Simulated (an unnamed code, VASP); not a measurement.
Si: VASP beside the unnamed code

Contents of POSCAR:

```
Si
1.0
    0.0000000000      2.9398737687      2.8309895551
    2.9398737687      0.0000000000      2.8309895551
    2.9398737687      2.9398737687      0.0000000000
Si
2
Direct
    0.5000000000      0.5000000000      0.5000000000
    0.7500000000      0.7500000000      0.7500000000
```

INCAR.step1

```
SYSTEM = Si
  PREC = Accurate
  ENCUT = 520
  ISMEAR = 0
  SIGMA = 0.05
  LREAL = .FALSE.
  LASPH = .TRUE.
  NELM = 100
  NBANDS = 11
  GGA = PE
  ALGO = Normal
  EDIFF = 1E-4
  LWAVE = .TRUE.
  LCHARG = .FALSE.
```

The input INCAR.step2:

```
SYSTEM = Si
  PREC = Accurate
  ENCUT = 520
  EDIFF = 1E-6
  ISMEAR = 0
  SIGMA = 0.05
  LREAL = .FALSE.
  LASPH = .TRUE.
  NELM = 100
  ALGO = Normal
  ISIF = 2
  LWAVE = .FALSE.
  LCHARG = .FALSE.
  METAGGA = R2SCAN
  LMIXTAU = .TRUE.
  NBANDS = 11
  ISTART = 1
```

The input KPOINTS:

```
regular mesh
0
G
  8 8 8
  0 0 0
```

Input for the unnamed code:

```yaml
crystal:
  lattice:
    - [0.0, 2.9398737687, 2.8309895551]
    - [2.9398737687, 0.0, 2.8309895551]
    - [2.9398737687, 2.9398737687, 0.0]
  atoms:
    - { symbol: Si, position: [0.5, 0.5, 0.5] }
    - { symbol: Si, position: [0.75, 0.75, 0.75] }
basis:
  ecutwfc: 500
kpoints:
  mp_grid: { grid: [8, 8, 8] }
hamiltonian:
  xc: r2scan
scf:
  occupations: { method: gaussian, width: 0.05 }
output:
  forces: true
  stress: true
  eigenvalues: true
  write_density: true
  write_potential: true
  elf: true
  volumetric_format: npy
```

Change from the starting cell: strain +0.080 along x and y, +0.040 along z, atoms carried along.

Alike in both runs: task single point; functional r2SCAN; k mesh 8 × 8 × 8; occupations gaussian, width 0.05 eV; no spin polarisation.

|  | VASP | unnamed code |
| --- | --- | --- |
| version | VASP 6.6.1 | unnamed code |
| potentials or method | VASP PAW PBE potentials, release 64 (Si), cutoff 520 eV | scalar-relativistic, plane waves, PAW |
| valence electrons in the cell | 8 | 8 |

|  | VASP | unnamed code | unnamed code less VASP |
| --- | --- | --- | --- |
| gap on the k mesh at the Fermi level (eV) | 0.68 | 0.67 | -0.009 |
| least direct gap on the mesh (eV) | 1.50 | 1.50 | -0.001 |
| pressure (GPa) | -12.4 | -12.3 | +0.14 |
| traceless stress, the component that is largest in VASP (GPa) | 2.29 | 2.28 | -0.010 |

VASP's potentials were made for PBE, not for r2SCAN.

Run times:

|  | VASP | unnamed code |
| --- | --- | --- |
| wall time | not given | 2.5 s |
| run on | 1 core | 2 threads |
| processor | Intel Xeon Platinum 8559C (Emerald Rapids) | Arm Neoverse V2 |
| launch command | `mpirun -np 1 vasp_std > vasp.out` | `dft run input.yaml --threads 2 --pin off --max-ram 5120MiB --backend cpu --events-out ev --progress --plain --runs-dir out` |

Each run was timed once on a host shared with other jobs, which can slow it. A time includes anything else that the run computed. The unnamed code was a development build.
